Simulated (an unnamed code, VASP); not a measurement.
**Cross-check of H20C8N2O9 (C2/c) between VASP and the unnamed code**

Aim: how closely do two programs agree when they are given the same cell, functional and k mesh? The cell is taken from a series of runs on this material, whose earlier steps may have relaxed, scaled, displaced or heated it; both programs get it as it stands.

Method: plane waves, with VASP 6.6.1 beside it; r2SCAN with D3(BJ), in the unnamed code.

**1. Starting point**

The cell holds 156 atoms: 80 H, 32 C, 8 N and 36 O. Cell: a = 18.116 Å, b = 5.678 Å, c = 14.121 Å, α = 90.0°, β = 102.1°, γ = 90.0°. It derives from H20C8N2O9 (C2/c), repeated 1×1×1. As first built, before any earlier steps moved the atoms or strained the cell (in the runner's words): H20C8N2O9, space group C2/c, measured structure (Crystallography Open Database), 1 x 1 x 1 conventional cells; every coordinate displaced by a Gaussian of 0.02 A; bonds to H set to neutron lengths (C-H 1.089, N-H 1.015, O-H 0.983, B-H 1.19 A) where the measured ones are shorter.

**2. VASP: single point, r2SCAN with D3(BJ)**

With cell and atoms fixed, the geometry can't cause a difference; cores, projectors, grids and the points listed under the comparison can.

Lines of VASP's logs that name or quote its potential files are left out.

The input, INCAR:

```
SYSTEM = H20C8N2O9
PREC = Accurate
ENCUT = 660
EDIFF = 1E-06
NELM = 120
ISMEAR = 0
SIGMA = 0.01
LREAL = Auto
ALGO = Normal
METAGGA = R2SCAN
IVDW = 12
VDW_S6 = 1
VDW_S8 = 0.78981345
VDW_A1 = 0.49484001
VDW_A2 = 5.73083694
LASPH = .TRUE.
NBANDS = 352
LORBIT = 11
LWAVE = .FALSE.
LCHARG = .FALSE.
ISIF = 2
GGA_COMPAT = .FALSE.
EFERMI = MIDGAP
LMIXTAU = .TRUE.
KPAR = 2
NCORE = 2
```

The input, POSCAR:

```
H20C8N2O9
1.0
   18.1163000000      0.0000000000      0.0000000000
    0.0000000000      5.6775000000      0.0000000000
   -2.9512900000      0.0000000000     13.8088400000
H C N O
80 32 8 36
Direct
    0.5579600000      0.0900700000      0.3163300000
    0.4400500000      0.0894500000      0.1826900000
    0.0586100000      0.5936600000      0.3158100000
    0.9395400000      0.5905000000      0.1823700000
    0.4409400000      0.9124700000      0.6837700000
    0.5594100000      0.9087200000      0.8172400000
    0.9416500000      0.4096200000      0.6833900000
    0.0595800000      0.4082700000      0.8163000000
    0.5813800000      0.3506200000      0.2761700000
    0.4187000000      0.3502700000      0.2244000000
    0.0819200000      0.8543800000      0.2756700000
    0.9186200000      0.8522700000      0.2233600000
    0.4191500000      0.6516500000      0.7247100000
    0.5811800000      0.6475400000      0.7761800000
    0.9190200000      0.1491900000      0.7241700000
    0.0824600000      0.1472500000      0.7759400000
    0.5838200000      0.3121300000      0.3963400000
    0.4159100000      0.3146300000      0.1039700000
    0.0831700000      0.8163100000      0.3955900000
    0.9161300000      0.8144000000      0.1030300000
    0.4170800000      0.6884200000      0.6045100000
    0.5835300000      0.6845000000      0.8964600000
    0.9174700000      0.1856500000      0.6040600000
    0.0834600000      0.1847100000      0.8959100000
    0.6794400000      0.0692800000      0.2819500000
    0.3179400000      0.0797200000      0.2172700000
    0.1812400000      0.5767500000      0.2837500000
    0.8169200000      0.5838400000      0.2156700000
    0.3182500000      0.9233900000      0.7165800000
    0.6814100000      0.9225200000      0.7837200000
[... 120 atom lines left out ...]
    0.9003200000      0.2572500000      0.0364200000
    0.0987300000      0.2528600000      0.4624000000
    0.9996600000      0.3793100000      0.2496900000
    0.4993700000      0.8768300000      0.2499400000
    0.0010100000      0.6220800000      0.7506200000
    0.5008600000      0.1235200000      0.7513000000
```

The input, KPOINTS:

```
Automatic mesh
0
Gamma
1 2 1
0 0 0
```

Potentials, in the order of the species: H, C, N and O (PBE family, release 64).

The run is started by

```sh
$ mpirun -np 16 vasp_std
```

Numbers of over 12 decimals in the logs are rounded to 6 here.

Output:

```text
[banner, memory and clock lines left out]
running   16 mpi-ranks, on    1 nodes
[...]
|                                                                             |
|               ----> ADVICE to this user running VASP <----                  |
|                                                                             |
|     You enforced a specific xc type in the INCAR file but a different       |
|     [... a line on the potential file left out ...]
|     I HOPE YOU KNOW WHAT YOU ARE DOING!                                     |
|                                                                             |

 LDA part: xc-table for (None), standard interpolation
 POSCAR, INCAR and KPOINTS ok, starting setup
[...]
entering main loop
       N       E                     dE             d eps       ncg     rms          rms(c)
DAV:   1     0.272918983443E+04    0.27292E+04   -0.26067E+05  1408   0.146E+03
DAV:   2    -0.876165125577E+03   -0.36054E+04   -0.34187E+04  1720   0.313E+02
DAV:   3    -0.119349244905E+04   -0.31733E+03   -0.31456E+03  1744   0.932E+01
DAV:   4    -0.119868188322E+04   -0.51894E+01   -0.51724E+01  1752   0.126E+01
[...]
DAV:  54    -0.985233294546E+03   -0.53906E-05   -0.26304E-06  1192   0.399E-03    0.156E-03
DAV:  55    -0.985233295741E+03   -0.11947E-05   -0.23124E-06  1144   0.408E-03    0.163E-03
DAV:  56    -0.985233296111E+03   -0.37007E-06   -0.93543E-07  1000   0.253E-03
   1 F= -.98958322E+03 E0= -.98958322E+03  d E =0.000000E+00
```

Hardware: 16 MPI ranks of AMD EPYC 9R45 (Zen 5), shared host.

OUTCAR, selected parts (step 2):

```text
  FREE ENERGIE OF THE ION-ELECTRON SYSTEM (eV)
  ---------------------------------------------------
  free  energy   TOTEN  =      -989.5832217042 eV

  energy  without entropy=     -989.5832217042  energy(sigma->0) =     -989.58322170
```

The run ends at a pressure of 0.02 GPa, with forces up to 0.61 eV/Å.

**3. The unnamed code: single point, r2SCAN with D3(BJ)**

The unnamed code runs on its default PAW (the set named soft_2) files.

The same cell, functional and mesh now go to the unnamed code, which takes its cutoff from its data sets.

The input, input.yaml:

```yaml
crystal:
  lattice:
    - [18.1163, 0.0, 0.0]
    - [0.0, 5.6775, 0.0]
    - [-2.95129, 0.0, 13.80884]
  atoms:
    - { symbol: H, position: [0.55796, 0.09007, 0.31633] }
    - { symbol: H, position: [0.44005, 0.08945, 0.18269] }
    - { symbol: H, position: [0.05861, 0.59366, 0.31581] }
    - { symbol: H, position: [0.93954, 0.5905, 0.18237] }
    - { symbol: H, position: [0.44094, 0.91247, 0.68377] }
    - { symbol: H, position: [0.55941, 0.90872, 0.81724] }
    - { symbol: H, position: [0.94165, 0.40962, 0.68339] }
    - { symbol: H, position: [0.05958, 0.40827, 0.8163] }
    - { symbol: H, position: [0.58138, 0.35062, 0.27617] }
    - { symbol: H, position: [0.4187, 0.35027, 0.2244] }
    - { symbol: H, position: [0.08192, 0.85438, 0.27567] }
    - { symbol: H, position: [0.91862, 0.85227, 0.22336] }
    - { symbol: H, position: [0.41915, 0.65165, 0.72471] }
    - { symbol: H, position: [0.58118, 0.64754, 0.77618] }
    - { symbol: H, position: [0.91902, 0.14919, 0.72417] }
    - { symbol: H, position: [0.08246, 0.14725, 0.77594] }
    - { symbol: H, position: [0.58382, 0.31213, 0.39634] }
    - { symbol: H, position: [0.41591, 0.31463, 0.10397] }
    - { symbol: H, position: [0.08317, 0.81631, 0.39559] }
    - { symbol: H, position: [0.91613, 0.8144, 0.10303] }
    - { symbol: H, position: [0.41708, 0.68842, 0.60451] }
    - { symbol: H, position: [0.58353, 0.6845, 0.89646] }
    - { symbol: H, position: [0.91747, 0.18565, 0.60406] }
    - { symbol: H, position: [0.08346, 0.18471, 0.89591] }
    - { symbol: H, position: [0.67944, 0.06928, 0.28195] }
    - { symbol: H, position: [0.31794, 0.07972, 0.21727] }
    - { symbol: H, position: [0.18124, 0.57675, 0.28375] }
    - { symbol: H, position: [0.81692, 0.58384, 0.21567] }
    - { symbol: H, position: [0.31825, 0.92339, 0.71658] }
    - { symbol: H, position: [0.68141, 0.92252, 0.78372] }
    - { symbol: H, position: [0.81897, 0.42383, 0.71566] }
    - { symbol: H, position: [0.18251, 0.42354, 0.78517] }
    - { symbol: H, position: [0.68354, 0.03422, 0.40717] }
    - { symbol: H, position: [0.31366, 0.04523, 0.09191] }
    - { symbol: H, position: [0.18375, 0.54101, 0.40865] }
    - { symbol: H, position: [0.81328, 0.5483, 0.09052] }
    - { symbol: H, position: [0.31511, 0.95839, 0.59149] }
    - { symbol: H, position: [0.68539, 0.95451, 0.90905] }
    - { symbol: H, position: [0.81633, 0.45889, 0.59073] }
    - { symbol: H, position: [0.18445, 0.45804, 0.90991] }
    - { symbol: H, position: [0.78433, 0.31552, 0.37984] }
    - { symbol: H, position: [0.21555, 0.33533, 0.11937] }
    - { symbol: H, position: [0.28444, 0.8256, 0.38373] }
    - { symbol: H, position: [0.71552, 0.84095, 0.11736] }
    - { symbol: H, position: [0.21607, 0.66969, 0.61797] }
    - { symbol: H, position: [0.78415, 0.66767, 0.88108] }
    - { symbol: H, position: [0.71639, 0.1726, 0.61559] }
    - { symbol: H, position: [0.28478, 0.17308, 0.88547] }
    - { symbol: H, position: [0.71716, 0.46563, 0.43231] }
    - { symbol: H, position: [0.28446, 0.47977, 0.06804] }
    - { symbol: H, position: [0.21578, 0.97243, 0.43476] }
    - { symbol: H, position: [0.78475, 0.98255, 0.06563] }
    - { symbol: H, position: [0.28491, 0.52506, 0.56654] }
    - { symbol: H, position: [0.71546, 0.51924, 0.93152] }
    - { symbol: H, position: [0.78554, 0.0263, 0.56535] }
    - { symbol: H, position: [0.21569, 0.02512, 0.93529] }
    - { symbol: H, position: [0.71461, 0.49508, 0.30744] }
    - { symbol: H, position: [0.28666, 0.50811, 0.19288] }
    - { symbol: H, position: [0.21478, 0.0037, 0.31037] }
    - { symbol: H, position: [0.78698, 0.01353, 0.1903] }
    - { symbol: H, position: [0.28674, 0.49498, 0.6912] }
    - { symbol: H, position: [0.71363, 0.49443, 0.80672] }
    - { symbol: H, position: [0.78609, 0.99629, 0.68976] }
    - { symbol: H, position: [0.21545, 0.99586, 0.81105] }
    - { symbol: H, position: [0.57595, 0.94274, 0.07066] }
    - { symbol: H, position: [0.42351, 0.94027, 0.42983] }
    - { symbol: H, position: [0.07662, 0.44613, 0.07059] }
    - { symbol: H, position: [0.92291, 0.43937, 0.4291] }
    - { symbol: H, position: [0.42317, 0.0639, 0.92985] }
    - { symbol: H, position: [0.57709, 0.05757, 0.57055] }
    - { symbol: H, position: [0.92244, 0.55869, 0.92843] }
    - { symbol: H, position: [0.07663, 0.55515, 0.57048] }
    - { symbol: H, position: [0.52719, 0.77151, 0.21488] }
    - { symbol: H, position: [0.47217, 0.77104, 0.28559] }
    - { symbol: H, position: [0.02771, 0.27485, 0.21457] }
    - { symbol: H, position: [0.97289, 0.27255, 0.2855] }
    - { symbol: H, position: [0.47412, 0.23004, 0.78723] }
    - { symbol: H, position: [0.52802, 0.22829, 0.71517] }
    - { symbol: H, position: [0.9737, 0.72804, 0.78609] }
    - { symbol: H, position: [0.02889, 0.72694, 0.71546] }
    - { symbol: C, position: [0.67368, 0.16046, 0.34793] }
    - { symbol: C, position: [0.32471, 0.17031, 0.15157] }
    - { symbol: C, position: [0.17426, 0.66728, 0.34938] }
    - { symbol: C, position: [0.82429, 0.67369, 0.15008] }
    - { symbol: C, position: [0.32548, 0.83297, 0.65104] }
    - { symbol: C, position: [0.67474, 0.83024, 0.84909] }
    - { symbol: C, position: [0.82615, 0.33316, 0.65016] }
    - { symbol: C, position: [0.17502, 0.33242, 0.85042] }
    - { symbol: C, position: [0.72558, 0.37167, 0.36802] }
    - { symbol: C, position: [0.2748, 0.38619, 0.13181] }
    - { symbol: C, position: [0.22547, 0.87983, 0.3708] }
    - { symbol: C, position: [0.77488, 0.89055, 0.12962] }
    - { symbol: C, position: [0.27526, 0.61794, 0.63047] }
    - { symbol: C, position: [0.72504, 0.61505, 0.86824] }
    - { symbol: C, position: [0.77546, 0.11931, 0.62903] }
    - { symbol: C, position: [0.22579, 0.11883, 0.8718] }
    - { symbol: C, position: [0.58514, 0.27263, 0.04285] }
    - { symbol: C, position: [0.4154, 0.27021, 0.45821] }
    - { symbol: C, position: [0.08532, 0.77602, 0.04253] }
    - { symbol: C, position: [0.91567, 0.76966, 0.4578] }
    - { symbol: C, position: [0.41512, 0.73372, 0.95817] }
    - { symbol: C, position: [0.5852, 0.72745, 0.54226] }
    - { symbol: C, position: [0.91425, 0.22905, 0.95682] }
    - { symbol: C, position: [0.08506, 0.2253, 0.5422] }
    - { symbol: C, position: [0.57834, 0.52162, 0.08531] }
    - { symbol: C, position: [0.42197, 0.51931, 0.41577] }
    - { symbol: C, position: [0.07885, 0.0252, 0.08495] }
    - { symbol: C, position: [0.92245, 0.01863, 0.41537] }
    - { symbol: C, position: [0.42236, 0.48465, 0.91605] }
    - { symbol: C, position: [0.57854, 0.47849, 0.58478] }
    - { symbol: C, position: [0.92134, 0.97971, 0.91475] }
    - { symbol: C, position: [0.07899, 0.97619, 0.58487] }
    - { symbol: "N", position: [0.59344, 0.23508, 0.33387] }
    - { symbol: "N", position: [0.40565, 0.23704, 0.16602] }
    - { symbol: "N", position: [0.09371, 0.73934, 0.33358] }
    - { symbol: "N", position: [0.90544, 0.73848, 0.16519] }
    - { symbol: "N", position: [0.40641, 0.76539, 0.66645] }
    - { symbol: "N", position: [0.59394, 0.76147, 0.83436] }
    - { symbol: "N", position: [0.90688, 0.26315, 0.66595] }
    - { symbol: "N", position: [0.09432, 0.26165, 0.83405] }
    - { symbol: O, position: [0.57366, 0.10371, 0.10201] }
    - { symbol: O, position: [0.42551, 0.10125, 0.39833] }
    - { symbol: O, position: [0.07473, 0.60704, 0.10218] }
    - { symbol: O, position: [0.9246, 0.60039, 0.39747] }
    - { symbol: O, position: [0.42545, 0.90287, 0.89846] }
    - { symbol: O, position: [0.57492, 0.89655, 0.602] }
    - { symbol: O, position: [0.92444, 0.39787, 0.8969] }
    - { symbol: O, position: [0.07461, 0.39413, 0.60191] }
    - { symbol: O, position: [0.57393, 0.5394, 0.17204] }
    - { symbol: O, position: [0.42666, 0.53722, 0.32914] }
    - { symbol: O, position: [0.07493, 0.04351, 0.17187] }
    - { symbol: O, position: [0.92804, 0.03659, 0.32906] }
    - { symbol: O, position: [0.42873, 0.46685, 0.83004] }
    - { symbol: O, position: [0.57339, 0.46109, 0.67126] }
    - { symbol: O, position: [0.92706, 0.96144, 0.82851] }
    - { symbol: O, position: [0.07568, 0.95806, 0.67197] }
    - { symbol: O, position: [0.57839, 0.6892, 0.02699] }
    - { symbol: O, position: [0.42152, 0.68708, 0.47392] }
    - { symbol: O, position: [0.07862, 0.19257, 0.02647] }
    - { symbol: O, position: [0.92135, 0.18638, 0.47335] }
    - { symbol: O, position: [0.42079, 0.31676, 0.97382] }
    - { symbol: O, position: [0.57949, 0.31066, 0.52682] }
    - { symbol: O, position: [0.92027, 0.81208, 0.97276] }
    - { symbol: O, position: [0.07868, 0.80878, 0.52639] }
    - { symbol: O, position: [0.59991, 0.24494, 0.96365] }
    - { symbol: O, position: [0.40194, 0.24236, 0.53809] }
    - { symbol: O, position: [0.09915, 0.74823, 0.96285] }
    - { symbol: O, position: [0.90304, 0.74242, 0.53814] }
    - { symbol: O, position: [0.40098, 0.76144, 0.03768] }
    - { symbol: O, position: [0.59893, 0.75494, 0.46251] }
    - { symbol: O, position: [0.90032, 0.25725, 0.03642] }
    - { symbol: O, position: [0.09873, 0.25286, 0.4624] }
    - { symbol: O, position: [0.99966, 0.37931, 0.24969] }
    - { symbol: O, position: [0.49937, 0.87683, 0.24994] }
    - { symbol: O, position: [0.00101, 0.62208, 0.75062] }
    - { symbol: O, position: [0.50086, 0.12352, 0.7513] }
kpoints:
  mp_grid: { grid: [1, 2, 1] }
hamiltonian:
  xc: r2scan
  dispersion: d3bj
scf:
  occupations: { method: fixed }
output:
  forces: true
  stress: true
  populations: intrinsic
  dos:
    method: { smearing: { sigma: 0.08 } }
    de: 0.1
    projected: { site_lists: { C: [C], H: [H], "N": ["N"], O: [O] } }
  eigenvalues: true
  write_density: true
  write_potential: true
  volumetric_format: npy
  elf: true
```

The run is started by

```sh
$ dft run input.yaml --threads 4 --pin off --max-ram 8192MiB --backend cpu --events-out ev --progress --plain --runs-dir out
```

Output:

```text
Warning: the engine holds no damping parameters fitted to this dispersion correction and functional, so the run takes those fitted to r2scan beside the three-body term, which d3bj leaves out (hamiltonian.dispersion, under Limitations)
Engine: dft, aarch64-unknown-linux-gnu
Pseudopotentials: kind: paw
Pseudopotential: H, paw, valence charge 1, recommended cutoff 500 eV (meta_gga), H.paw
Pseudopotential: C, paw, valence charge 4, recommended cutoff 500 eV (meta_gga), C.paw
Pseudopotential: N, paw, valence charge 5, recommended cutoff 500 eV (meta_gga), N.paw
Pseudopotential: O, paw, valence charge 6, recommended cutoff 500 eV (meta_gga), O.paw
Functional definition: r2SCAN
  parameter k0 = 0.174
  parameter k1 = 0.065
  parameter a1 = 4.9479
  exchange = r2scan_x(k0 = k0, k1 = k1, a1 = a1)
  correlation = r2scan_c
Crystal: 156 atoms, lattice volume = 1420.312 Å³
Basis set: ecut = 500 eV, 36067 PW (Γ), exchange–correlation on 540×180×432 points (64 copies of the dense FFT grid, shifted against one another)
Bands: 388, of which v1, the nominal top of the filled ones, is band 232 counted from 1 (231 counted from 0)
Symmetry: 1 space group operations
Space group: P1 (ITA 1), of the structure as read, at distance tolerance 1.1e-4 Å
k-points: 2
Non-local potential: H, projectors of the file, l = 0: 2, l = 1: 1
Non-local potential: C, projectors of the file, l = 0: 2, l = 1: 2, l = 2: 1
Non-local potential: N, projectors of the file, l = 0: 2, l = 1: 2, l = 2: 1
Non-local potential: O, projectors of the file, l = 0: 2, l = 1: 2, l = 2: 1
PAW form: soft (Blöchl's): semilocal exchange-correlation on the pseudo side does not see the compensation charge
PAW frozen core: C, regenerated for the run's functional (the file was generated under x = pbe(κ = 0.804, μ = 0.219515), c = pbe(β = 0.066725))
PAW frozen core: N, regenerated for the run's functional (the file was generated under x = pbe(κ = 0.804, μ = 0.219515), c = pbe(β = 0.066725))
PAW frozen core: O, regenerated for the run's functional (the file was generated under x = pbe(κ = 0.804, μ = 0.219515), c = pbe(β = 0.066725))
PAW one-centre angular grid: H, 302 points (default); XC on 160 Gauss nodes
PAW one-centre angular grid: C, 302 points (default); XC on 239 of its mesh's 2573 points in the sphere
PAW one-centre angular grid: N, 302 points (default); XC on 160 Gauss nodes
PAW one-centre angular grid: O, 302 points (default); XC on 160 Gauss nodes
Initial density: superposition of atomic densities (neutral atoms: chi_scale 0, normalization atom), corrected by the library's trained network
Initial wavefunctions: pseudopotential atomic-orbital guess
Functional: x = r2scan, c = r2scan; τ floored in thin density (d = 2e-4 eV/Å³)
SCF iter   1: F=—  HF=-32892.056188 eV  |F-HF|=—  |Δ(HF+E_count)|=         —  Δρ=7.89e-3  dr2=8.37e-1  dr2_τ=1.28e1  ethr=1.77e-3  ⟨swp⟩=5.0  Hψ=2732  notcnv=0  defer=301
preconditioner: auto → Resta (q_TF=auto, 2.264 Å⁻¹)  ε∞=2.3  [insulator: Δε(μ)=3.965 eV  Ē_g=18.383 eV  n_scr=268 (ndim 8)  ℏωp=21.2 eV  f_vac=0.180  ε∞_Penn≈2.3]
SCF iter   2: F=—  HF=-32890.585320 eV  |F-HF|=—  |Δ(HF+E_count)|=    1.47e0  Δρ=4.11e-3  dr2=9.74e-2  dr2_τ=3.08e-2  ethr=1.80e-4  ⟨swp⟩=2.0  Hψ=1370  notcnv=0  defer=300
SCF iter   3: F=—  HF=-32890.572460 eV  |F-HF|=—  |Δ(HF+E_count)|=   1.29e-2  Δρ=1.70e-3  dr2=2.36e-2  dr2_τ=2.97e-3  ethr=2.10e-5  ⟨swp⟩=2.0  Hψ=916  notcnv=0  defer=308
SCF iter   4: F=—  HF=-32890.574921 eV  |F-HF|=—  |Δ(HF+E_count)|=   2.46e-3  Δρ=5.77e-4  dr2=3.90e-3  dr2_τ=5.92e-4  ethr=5.10e-6  ⟨swp⟩=2.0  Hψ=916  notcnv=0  defer=308
SCF iter   5: F=—  HF=-32890.575381 eV  |F-HF|=—  |Δ(HF+E_count)|=   4.60e-4  Δρ=2.06e-4  dr2=5.60e-4  dr2_τ=8.74e-5  ethr=8.40e-7  ⟨swp⟩=2.0  Hψ=948  notcnv=0  defer=308
SCF iter   6: F=—  HF=-32890.575603 eV  |F-HF|=—  |Δ(HF+E_count)|=   2.22e-4  Δρ=5.68e-5  dr2=5.63e-5  dr2_τ=3.70e-6  ethr=1.21e-7  ⟨swp⟩=2.0  Hψ=910  notcnv=0  defer=296
SCF iter   7: F=—  HF=-32890.576356 eV  |F-HF|=—  |Δ(HF+E_count)|=   7.52e-4  Δρ=3.25e-5  dr2=1.28e-5  dr2_τ=1.55e-6  ethr=1.21e-8  ⟨swp⟩=2.0  Hψ=912  notcnv=0  defer=296
SCF iter   8: F=—  HF=-32890.576359 eV  |F-HF|=—  |Δ(HF+E_count)|=   3.34e-6  Δρ=1.13e-5  dr2=1.69e-6  dr2_τ=1.98e-7  ethr=2.75e-9  ⟨swp⟩=2.0  Hψ=928  notcnv=0  defer=296
SCF iter   9: F=—  HF=-32890.576360 eV  |F-HF|=—  |Δ(HF+E_count)|=   1.13e-6  Δρ=3.98e-6  dr2=2.18e-7  dr2_τ=3.03e-8  ethr=3.65e-10  ⟨swp⟩=2.0  Hψ=928  notcnv=0  defer=296
SCF iter  10: F=-32890.576360 eV  HF=-32890.576360 eV  |F-HF|=4.61e-8  |Δ(HF+E_count)|=   1.89e-7  Δρ=1.55e-6  dr2=3.37e-8  dr2_τ=4.40e-9  ethr=2.16e-11  ⟨swp⟩=20.5  Hψ=7826  notcnv=0
SCF 1 converged in 10 iterations: F = -32890.576360 eV  dr2 = 3.37e-8
[...]
k-point 1: bands = [... 228 lower, -0.3142, -0.3131, -0.3081, -0.3067, 3.7270, 3.7281, 3.7431, 3.7436, ... 152 higher]
--- intrinsic populations: 156 sites ---
  site symbol       q [e]
     0      H      0.6614
     1      H      0.6604
     2      H      0.6612
     3      H      0.6603
     4      H      0.6606
     5      H      0.6610
     6      H      0.6608
     7      H      0.6615
     8      H      0.6686
     9      H      0.6685
    10      H      0.6684
    11      H      0.6682
    12      H      0.6683
    13      H      0.6685
    14      H      0.6684
    15      H      0.6686
    16      H      0.6634
    17      H      0.6631
    18      H      0.6632
    19      H      0.6631
    20      H      0.6630
    21      H      0.6632
    22      H      0.6632
    23      H      0.6632
[...]
148      O      6.5031
   149      O      6.5030
   150      O      6.5027
   151      O      6.5029
   152      O      6.7707
   153      O      6.7702
   154      O      6.7695
   155      O      6.7706
  spilling = -0.000000 (of n_electrons = 464.000000)
```

Wall time 2.1 min (4 threads of Arm Neoverse V1, shared host); peak memory 5.7 GiB.

Reading the cycles: dr2 is the Hartree energy of the density residual (eV), the measure of convergence; HF is the Harris–Foulkes estimate of the energy, which meets the free energy F at convergence.

[end of part 1 of 2]

[Lines on the potential files, build, host, timing and source positions are cut from VASP's logs without a mark.]

[Logs are printed without paths, hosts, clocks, repeated set-up lines and the standing remarks that a program may print on its own settings, such as how far it seeks lower states.]

[Hosts, paths, dates, database ids (printed as entryN), source tags and the programs' standing remarks are cut or masked in the printed files.]

[VASP runs that did not converge can be left out without a line of their own.]
